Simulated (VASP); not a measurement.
Here is a VASP 6.6.1 calculation.

The input POSCAR:

```
HgPd
1.0
    3.0430420022      0.0000000000      0.0000000000
    0.0000000000      3.0430420022      0.0000000000
    0.0000000000      0.0000000000      3.7751922064
Hg Pd
1 1
Direct
    0.0000000000      0.0000000000      0.0000000000
    0.5000000000      0.5000000000      0.5000000000
```

Contents of INCAR.step1:

```
PREC     = Accurate       # precision mode
ENCUT    = 520            # plane-wave cutoff, eV
ISMEAR   = 0              # smearing method
SIGMA    = 0.1            # smearing width, eV
LREAL    = False          # projectors in reciprocal space
LASPH    = True           # aspherical terms in the spheres
NELM     = 60             # most SCF steps
NBANDS   = 18             # bands
GGA      = PE             # functional
ALGO     = Normal         # electronic algorithm
EDIFF    = 1E-4           # SCF threshold, eV
LWAVE    = True           # write WAVECAR
LCHARG   = False          # write CHGCAR
```

File INCAR.step2:

```
PREC     = Accurate       # precision mode
ENCUT    = 520            # plane-wave cutoff, eV
EDIFF    = 1E-6           # SCF threshold, eV
ISMEAR   = 0              # smearing method
SIGMA    = 0.1            # smearing width, eV
LREAL    = False          # projectors in reciprocal space
LASPH    = True           # aspherical terms in the spheres
NELM     = 60             # most SCF steps
ALGO     = Normal         # electronic algorithm
ISIF     = 2              # what is computed and relaxed
LWAVE    = False          # write WAVECAR
LCHARG   = False          # write CHGCAR
METAGGA  = R2SCAN         # meta-GGA
LMIXTAU  = True         
NBANDS   = 18             # bands
ISTART   = 1
```

File KPOINTS:

```
Automatic mesh
0
Gamma
  14 14 12
```

Potentials or basis: VASP PAW PBE potentials, release 64 (Hg, Pd).

Command:

```sh
$ cat potpaw_PBE.64/Hg/POTCAR potpaw_PBE.64/Pd/POTCAR > POTCAR
$ cp INCAR.step1 INCAR
$ mpirun -np 1 vasp_std > vasp.out
$ cp INCAR.step2 INCAR
$ mpirun -np 1 vasp_std > vasp.out
```

(1) Estimate the pressure.

(2) What does it give for the band gap on the k mesh?

Answers

(1) 1.4 GPa.

(2) zero (bands 11 and 12 overlap by 4.00 eV).

Caveat: the PAW data sets were made with another functional, which shifts forces and pressure a little; spin-orbit coupling is left out, which moves the levels of the heavy elements.

The r2SCAN single point behind this (2 atoms in its input) took 8.7 min of wall time on one MPI rank of Intel Xeon 8259CL. The host was shared, so the time is rough.
